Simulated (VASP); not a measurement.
**A VASP 6.6.1 single-point calculation on CaHCl**

INCAR

```
SIGMA = 0.02
ENCUT = 520
LWAVE = .FALSE.
METAGGA = RTPSS
ISMEAR = -1
LCHARG = .FALSE.
PREC = Medium
NELECT = 35.98
NELM = 97
IBRION = -1
EDIFF = 1E-7
LASPH = .TRUE.
LREAL = .FALSE.
NSW = 0
NBANDS = 27
ISIF = 2
```

KPOINTS

```
KPOINTS created by Atomic Simulation Environment
0
Gamma
6 6 4
0 0 0
```

POSCAR

```
Ca H  Cl
 1.0000000000000000
     3.9467483835000001    0.0000000000000000    0.0000000000000000
     0.0000000000000000    3.9467483835000001    0.0000000000000000
     0.0000000000000000    0.0000000000000000    6.5212989639999996
 Ca  H   Cl
   2   2   2
Cartesian
 -0.0000000000000000  1.9733741917499998  1.2735796701737849
  1.9733741917499998  0.0000000000000000  5.2477192938262158
 -0.0000000000000000 -0.0000000000000000  0.0000000000000000
  1.9733741917499998  1.9733741917499998  0.0000000000000000
  0.0000000000000000  1.9733741917499998  4.2326016205402786
  1.9733741917499998 -0.0000000000000000  2.2886973434597202
```

The recommended PBE PAW datasets give the neutral cell 36 valence electrons.

Command

```
mpirun -np 1 vasp_std
```

OSZICAR

```
N       E                     dE             d eps       ncg     rms          rms(c)
DAV:   1     0.301609054530E+03    0.30161E+03   -0.16475E+04  1620   0.122E+03
DAV:   2    -0.707592064000E+01   -0.30868E+03   -0.29898E+03  1796   0.414E+02
DAV:   3    -0.417380631307E+02   -0.34662E+02   -0.34200E+02  2720   0.120E+02
DAV:   4    -0.445405253272E+02   -0.28025E+01   -0.27634E+01  2684   0.260E+01
DAV:   5    -0.446683812002E+02   -0.12786E+00   -0.12764E+00  2509   0.480E+00    0.765E+00
DAV:   6    -0.262904384296E+02    0.18378E+02   -0.15402E+02  2446   0.111E+02    0.530E+00
DAV:   7    -0.275396551126E+02   -0.12492E+01   -0.74505E+00  2473   0.161E+01    0.496E+00
DAV:   8    -0.273514202933E+02    0.18823E+00   -0.58895E-01  2394   0.509E+00    0.326E+00
DAV:   9    -0.272074545690E+02    0.14397E+00   -0.14272E+00  2453   0.552E+00    0.165E+00
DAV:  10    -0.271999919246E+02    0.74626E-02   -0.12871E-01  2108   0.244E+00    0.458E-01
DAV:  11    -0.271994567717E+02    0.53515E-03   -0.22585E-02  2620   0.638E-01    0.337E-01
DAV:  12    -0.271967796727E+02    0.26771E-02   -0.49081E-03  1964   0.521E-01    0.150E-01
DAV:  13    -0.271968816097E+02   -0.10194E-03   -0.15407E-03  2857   0.155E-01    0.388E-02
DAV:  14    -0.271969867175E+02   -0.10511E-03   -0.34276E-04  2912   0.991E-02    0.475E-02
DAV:  15    -0.271969509987E+02    0.35719E-04   -0.17786E-05  2127   0.360E-02    0.245E-02
DAV:  16    -0.271969341662E+02    0.16833E-04   -0.10343E-04  2640   0.332E-02    0.186E-02
DAV:  17    -0.271969340234E+02    0.14273E-06   -0.80374E-06  2877   0.203E-02    0.157E-02
DAV:  18    -0.271969378407E+02   -0.38173E-05   -0.98338E-06  2650   0.116E-02    0.732E-04
DAV:  19    -0.271969380506E+02   -0.20982E-06   -0.12626E-06  2857   0.687E-03    0.160E-03
DAV:  20    -0.271969372430E+02    0.80755E-06   -0.42376E-08  1328   0.204E-03    0.494E-04
DAV:  21    -0.271969366942E+02    0.54878E-06   -0.45788E-08  1198   0.116E-03    0.579E-04
DAV:  22    -0.271969367587E+02   -0.64427E-07   -0.18495E-08  1065   0.760E-04
   1 F= -.27196937E+02 E0= -.27196224E+02  d E =-.142494E-02
```

Standard output (part)

```
POSCAR found type information on POSCAR CaH Cl
 POSCAR found :  3 types and       6 ions
 LDA part: xc-table for (None), standard interpolation
 POSCAR, INCAR and KPOINTS ok, starting setup
 WAVECAR not read
 entering main loop
 the old and the new charge density differ
    0.765E+00
```

From OUTCAR

```
k-points           NKPTS =     30   k-points in BZ     NKDIM =     30   number of bands    NBANDS=     27

   NELECT =      35.9800    total number of electrons

   dimension x,y,z NGX =    24 NGY =   24 NGZ =   36
   dimension x,y,z NGXF=    28 NGYF=   28 NGZF=   48

  energy-cutoff  :      520.00
  volume of cell :      101.58
      direct lattice vectors                 reciprocal lattice vectors
     3.946748384  0.000000000  0.000000000     0.253373132  0.000000000  0.000000000
     0.000000000  3.946748384  0.000000000     0.000000000  0.253373132  0.000000000
     0.000000000  0.000000000  6.521298964     0.000000000  0.000000000  0.153343683

 k-points in reciprocal lattice and weights: KPOINTS created by Atomic Simulation Env
   0.00000000  0.00000000  0.00000000       0.007
   0.16666667  0.00000000  0.00000000       0.028
   0.33333333  0.00000000  0.00000000       0.028
   0.50000000  0.00000000  0.00000000       0.014
   0.16666667  0.16666667  0.00000000       0.028
   0.33333333  0.16666667  0.00000000       0.056
   0.50000000  0.16666667  0.00000000       0.028
   0.33333333  0.33333333  0.00000000       0.028
   ...

 E-fermi :   1.4148

 k-point     1 :       0.0000    0.0000    0.0000
  band No.  band energies     occupation
      1     -38.0632      2.00000
      2     -38.0467      2.00000
      3     -18.6039      2.00000
      4     -18.4923      2.00000
      5     -18.4923      2.00000
      6     -18.4738      2.00000
      7     -18.4465      2.00000
      8     -18.4465      2.00000
      9     -13.1354      2.00000
     10     -12.4782      2.00000
     11      -2.4078      2.00000
     12      -0.8287      2.00000
     13      -0.8287      2.00000
     14      -0.4446      2.00000
     15       0.2216      2.00000
     16       0.2216      2.00000
     17       0.2538      2.00000
     18       1.2876      1.99655
     19       6.3164      0.00000
     20       6.8578      0.00000
     21       7.1600      0.00000
     22       7.1600      0.00000
     23       7.8844      0.00000
     24       8.0900      0.00000
     25       8.1407      0.00000
     26       8.4945      0.00000
     27       8.5276      0.00000

 k-point     2 :       0.1667    0.0000    0.0000
  band No.  band energies     occupation
      1     -38.0609      2.00000
      2     -38.0466      2.00000
      3     -18.5930      2.00000
      4     -18.5275      2.00000
      5     -18.4868      2.00000
      6     -18.4768      2.00000
      7     -18.4679      2.00000
      8     -18.4471      2.00000
      9     -13.0532      2.00000
     10     -12.4794      2.00000
     11      -2.2253      2.00000
     12      -1.3477      2.00000
     13      -0.7831      2.00000
     14      -0.6324      2.00000
     15      -0.1945      2.00000
     16       0.1119      2.00000
     17       0.8487      2.00000
     18       1.2806      1.99757
     19       6.5919      0.00000
     20       6.6183      0.00000
     21       6.9110      0.00000
     22       6.9817      0.00000
     23       7.9851      0.00000
     24       8.0644      0.00000
     25       8.5934      0.00000
     26       8.6873      0.00000
     27       8.8102      0.00000

 ...

  Total       -1.4016840     -1.4016840      0.2464934      0.0000000      0.0000000      0.0000000
  in kB      -22.1079105    -22.1079105      3.8877914      0.0000000      0.0000000      0.0000000
  external PRESSURE =     -13.4426766 kB  Pullay stress =       0.0000000 kB

 POSITION                                       TOTAL-FORCE (eV/Angst)
 -----------------------------------------------------------------------------------
      0.00000      1.97337      1.27358         0.000000      0.000000     -0.041321
      1.97337      0.00000      5.24772         0.000000     -0.000000      0.041321
      0.00000      0.00000      0.00000         0.000000      0.000000      0.000000
      1.97337      1.97337      0.00000        -0.000000     -0.000000      0.000000
      0.00000      1.97337      4.23260         0.000000     -0.000000      0.015922
      1.97337      0.00000      2.28870        -0.000000     -0.000000     -0.015922
 -----------------------------------------------------------------------------------
    total drift:                                0.000000      0.000000      0.000000

  FREE ENERGIE OF THE ION-ELECTRON SYSTEM (eV)
  ---------------------------------------------------
  free  energy   TOTEN  =       -27.1969367587 eV

  energy  without entropy=      -27.1955118192  energy(sigma->0) =      -27.19622429
```

It converged. Results: pressure -1.3 GPa; largest force 0.04 eV/Å.

The cell is charged and sits in a uniform background.

On sound settings PBE gives a gap of 3.99 eV on its mesh and a pressure of -0.2 GPa for the intended cell.

The run took about 2.1 min on one core of a shared host (Intel Xeon Platinum 8488C) and held 0.18 GiB at most.
